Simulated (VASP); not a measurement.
# Mg2Ge (Fm-3m) in VASP: single point with PBEsol

Aim: the single point of Mg2Ge with PBEsol.

All numbers are computed with VASP 6.6.1; they aren't measurements. Logs are shortened: lines on timing, memory, paths and dates and some standing lists are left out, and cuts for length are marked.

### 1 The cell of the first run

The structure is cubic, space group Fm-3m (No. 225). Conventional cell: a = 6.369 Å, b = 6.369 Å, c = 6.369 Å, α = 90.00°, β = 90.00°, γ = 90.00°. Mg (site symmetry -43m) has 4 Ge at 2.76 Å and 6 Mg at 3.18 Å within 3.6 Å. Ge (site symmetry m-3m) has 8 Mg at 2.76 Å within 3.6 Å.

### 2 Single point, PBEsol

The input, INCAR:

```
PREC = Accurate ; ENCUT = 600
EDIFF = 1E-6 ; ISMEAR = 0
SIGMA = 0.02 ; LREAL = False
LASPH = True ; NELM = 120
ALGO = Normal ; ISIF = 2
LWAVE = False ; LCHARG = False
GGA = PS ; NBANDS = 16
GGA_COMPAT = False
```

The input, KPOINTS:

```
regular mesh
0
Gamma
  6 6 6
```

The input, POSCAR:

```
Mg2Ge
1.0
    0.0000000000      3.1842959198      3.1842959198
    3.1842959198      0.0000000000      3.1842959198
    3.1842959198      3.1842959198      0.0000000000
Mg Ge
2 1
Direct
    0.7500000000      0.7500000000      0.7500000000
    0.2500000000      0.2500000000      0.2500000000
    0.0000000000      0.0000000000      0.0000000000
```

Potentials or basis: VASP PAW PBE potentials, release 64 (Mg, Ge_d).

Command:

```bash
> cat potpaw_PBE.64/Mg/POTCAR potpaw_PBE.64/Ge_d/POTCAR > POTCAR
> mpirun -np 1 vasp_std > vasp.out
```

OUTCAR:

```text
PREC = Accurate
   ENCUT = 600
   EDIFF = 1E-6
   ISMEAR = 0
   LREAL = False
   LASPH = True
   NELM = 120
   ISIF = 2
   GGA = PS

 ion  position               nearest neighbor table
   1  0.750  0.750  0.750-   3 2.76   3 2.76   3 2.76   3 2.76   2 3.18   2 3.18   2 3.18   2 3.18
                             2 3.18   2 3.18
   2  0.250  0.250  0.250-   3 2.76   3 2.76   3 2.76   3 2.76   1 3.18   1 3.18   1 3.18   1 3.18
                             1 3.18   1 3.18
   3  0.000  0.000  0.000-   1 2.76   1 2.76   1 2.76   1 2.76   2 2.76   2 2.76   2 2.76   2 2.76

  LATTYP: Found a face centered cubic cell.
 ALAT       =     6.3685918396

  Lattice vectors:

 A1 = (   0.0000000000,   3.1842959198,   3.1842959198)
 A2 = (   3.1842959198,   0.0000000000,   3.1842959198)
 A3 = (   3.1842959198,   3.1842959198,   0.0000000000)

Analysis of symmetry for initial positions (statically):
=====================================================================
 Subroutine PRICEL returns:
 Original cell was already a primitive cell.

 Routine SETGRP: Setting up the symmetry group for a
 face centered cubic supercell.

 Subroutine GETGRP returns: Found 48 space group operations
 (whereof 48 operations were pure point group operations)
 out of a pool of 48 trial point group operations.

The static configuration has the point symmetry O_h .

Analysis of symmetry for dynamics (positions and initial velocities):
=====================================================================
 Subroutine PRICEL returns:
 Original cell was already a primitive cell.

 Routine SETGRP: Setting up the symmetry group for a
 face centered cubic supercell.

 Subroutine GETGRP returns: Found 48 space group operations
 (whereof 48 operations were pure point group operations)
 out of a pool of 48 trial point group operations.

The dynamic configuration has the point symmetry O_h .

 Subroutine INISYM returns: Found 48 space group operations
 (whereof 48 operations are pure point group operations),
 and found     1 'primitive' translations

----------------------------------------------------------------------------------------

                                     Primitive cell

  volume of cell :      64.5759

  direct lattice vectors                    reciprocal lattice vectors
     0.000000000  3.184295920  3.184295920    -0.157020582  0.157020582  0.157020582
[... 78 lines left out ...]
   NELM   =    120;   NELMIN=  2; NELMDL= -5     # of ELM steps
   EDIFF  = 0.1E-05   stopping-criterion for ELM
   LREAL  =      F    real-space projection
   EDIFFG = 0.1E-04   stopping-criterion for IOM
   NSW    =      0    number of steps for IOM
   IBRION =     -1    ionic relax: 0-MD 1-quasi-New 2-CG
   NFREE  =      0    steps in history (QN), initial steepest desc. (CG)
   ISIF   =      2    stress and relaxation
   ISYM   =      2    0-nonsym 1-usesym 2-fastsym
   POTIM  = 0.5000    time-step for ionic-motion
   TEBEG  =    0.0;   TEEND  =   0.0 temperature during run
   PSTRESS=    0.0 pullay stress
   NELECT =      18.0000    total number of electrons
   NUPDOWN=      -1.0000    fix difference up-down
   EMIN   =  10.00;   EMAX   =-10.00  energy-range for DOS
   EFERMI =   0.00;   METHOD = LEGACY
   ISMEAR =     0;   SIGMA  =   0.02  broadening in eV -4-tet -1-fermi 0-gaus
   EFERMI_NEDOS =   21; number of points for ismear=-14 and -15
   IALGO  =     38    algorithm
   IMIX   =      4    mixing-type and parameters
     AMIX     =   0.40;   BMIX     =  1.00
     AMIX_MAG =   1.60;   BMIX_MAG =  1.00
  volume/ion in A,a.u.               =      21.53       145.26
  Fermi-wavevector in a.u.,A,eV,Ry     =   1.069405  2.020883 15.559993  1.143627
  Thomas-Fermi vector in A             =   2.205083
   LORBIT       =      0    0 simple, 1 ext, 2 COOP (PROOUT), +10 PAW based schemes
   GGA     = PS    functional components
   LHFCALC =     F    Hartree Fock is set to
   AEXX    =    0.0000 exact exchange contribution
   IVDW    =     0    specifies the selected vdW correction
   LEPSILON=     F    determine dielectric tensor
   LRPA    =     F    only Hartree local field effects (RPA)
 non-spin polarized calculation
 Gauss-broadening in eV      SIGMA  =   0.02
  energy-cutoff  :      600.00
  volume of cell :       64.58
 maximum number of plane-waves:      2176
   NGX = 17   NGY = 17   NGZ = 17

 number of electron      18.0000007 magnetization

 Free energy of the ion-electron system (eV)
  ---------------------------------------------------
  ext. energy  EPLUGINS =         0.00000000
  ---------------------------------------------------
  free energy    TOTEN  =        -9.22003726 eV

  energy without entropy =       -9.22002575  energy(sigma->0) =       -9.22003151

 E-fermi :   3.5287     XC(G=0):  -9.2089

 val. band max:        3.4923741281   @ k =   0.0000   0.0000   0.0000
 cond. band min:       3.5650824947   @ k =   0.5000   0.5000   0.0000
 fundamental gap:      0.0727083666
 Fermi energy:         3.5287281748

 k-point     1 :       0.0000    0.0000    0.0000
  band No.  band energies     occupation
      1     -20.1310      2.00000
      2     -20.1310      2.00000
      3     -20.1310      2.00000
      4     -20.1123      2.00000
      5     -20.1123      2.00000
      6      -6.2930      2.00000
[... 281 lines left out ...]
      3     -20.1287      2.00000
      4     -20.1127      2.00000
      5     -20.1115      2.00000
      6      -4.5607      2.00000
[... 8 lines left out ...]
     15      12.2206      0.00000
     16      13.0396      0.00000

------------------------ aborting loop because EDIFF is reached ----------------------------------------

  FORCE on cell =-STRESS in cart. coord.  units (eV):
  Direction    XX          YY          ZZ          XY          YZ          ZX
  --------------------------------------------------------------------------------------
  -------------------------------------------------------------------------------------
  Total       -0.1019062     -0.1019062     -0.1019062      0.0000000     -0.0000000      0.0000000
  in kB       -2.5283722     -2.5283722     -2.5283722      0.0000000     -0.0000000      0.0000000
  external PRESSURE =      -2.5283722 kB  Pullay stress =       0.0000000 kB

 VOLUME and BASIS-vectors are now :
 -----------------------------------------------------------------------------
  energy-cutoff  :      600.00
  volume of cell :       64.58
      direct lattice vectors                 reciprocal lattice vectors
     0.000000000  3.184295920  3.184295920    -0.157020582  0.157020582  0.157020582
     3.184295920  0.000000000  3.184295920     0.157020582 -0.157020582  0.157020582
     3.184295920  3.184295920  0.000000000     0.157020582  0.157020582 -0.157020582

 POSITION                                       TOTAL-FORCE (eV/Angst)
 -----------------------------------------------------------------------------------
      4.77644      4.77644      4.77644         0.000000      0.000000      0.000000
      1.59215      1.59215      1.59215        -0.000000     -0.000000     -0.000000
      0.00000      0.00000      0.00000         0.000000      0.000000      0.000000
 -----------------------------------------------------------------------------------
    total drift:                               -0.000000      0.000000      0.000000

  FREE ENERGIE OF THE ION-ELECTRON SYSTEM (eV)
  ---------------------------------------------------
  free  energy   TOTEN  =        -9.2200372631 eV

  energy  without entropy=       -9.2200257496  energy(sigma->0) =       -9.22003151
```

OSZICAR:

```text
N       E                     dE             d eps       ncg     rms          rms(c)
DAV:   1     0.904571866891E+02    0.90457E+02   -0.95150E+03   544   0.207E+03
DAV:   2     0.320291271327E+01   -0.87254E+02   -0.84084E+02   528   0.470E+02
DAV:   3    -0.940134536182E+01   -0.12604E+02   -0.12524E+02   680   0.942E+01
DAV:   4    -0.975189714380E+01   -0.35055E+00   -0.35052E+00   600   0.161E+01
DAV:   5    -0.975940956235E+01   -0.75124E-02   -0.75123E-02   648   0.267E+00    0.333E+00
DAV:   6    -0.931756883398E+01    0.44184E+00   -0.45257E-01   632   0.325E+00    0.170E+00
DAV:   7    -0.922159770326E+01    0.95971E-01   -0.26224E-01   608   0.323E+00    0.516E-01
DAV:   8    -0.922039248066E+01    0.12052E-02   -0.20123E-02   680   0.199E+00    0.116E-01
DAV:   9    -0.922004600902E+01    0.34647E-03   -0.18020E-03   688   0.711E-01    0.314E-02
DAV:  10    -0.922003341163E+01    0.12597E-04   -0.85127E-05   632   0.607E-02    0.826E-03
DAV:  11    -0.922003755151E+01   -0.41399E-05   -0.13219E-05   616   0.349E-02    0.458E-03
DAV:  12    -0.922003726305E+01    0.28846E-06   -0.20605E-06   520   0.177E-02
   1 F= -.92200373E+01 E0= -.92200315E+01  d E =-.115134E-04
```

stdout:

```text
POSCAR found type information on POSCAR MgGe
 POSCAR found :  2 types and       3 ions
 scaLAPACK will be used
 -----------------------------------------------------------------------------
|                                                                             |
|                                                                             |
|     You enforced a specific xc type in the INCAR file but a different       |
|     I HOPE YOU KNOW WHAT YOU ARE DOING!                                     |
|                                                                             |
 -----------------------------------------------------------------------------

 LDA part: xc-table for (Slater+PW92), standard interpolation
 POSCAR, INCAR and KPOINTS ok, starting setup
 FFT: planning ... GRIDC
 FFT: planning ... GRID_SOFT
 FFT: planning ... GRID
 WAVECAR not read
 entering main loop
```

Wall time 22 s (1 thread of Intel Xeon Platinum 8375C at 2.90GHz (Ice Lake), shared host); peak memory 0.21 GiB.

What came out:

```
Free energy            : -9.2200 eV
Pressure               : -0.3 GPa
Band gap on the k mesh : 0.07 eV (least direct gap 1.02 eV)
```

Caveat: the PAW data sets were made with another functional, which shifts forces and pressure a little. A k mesh can miss the band edges.
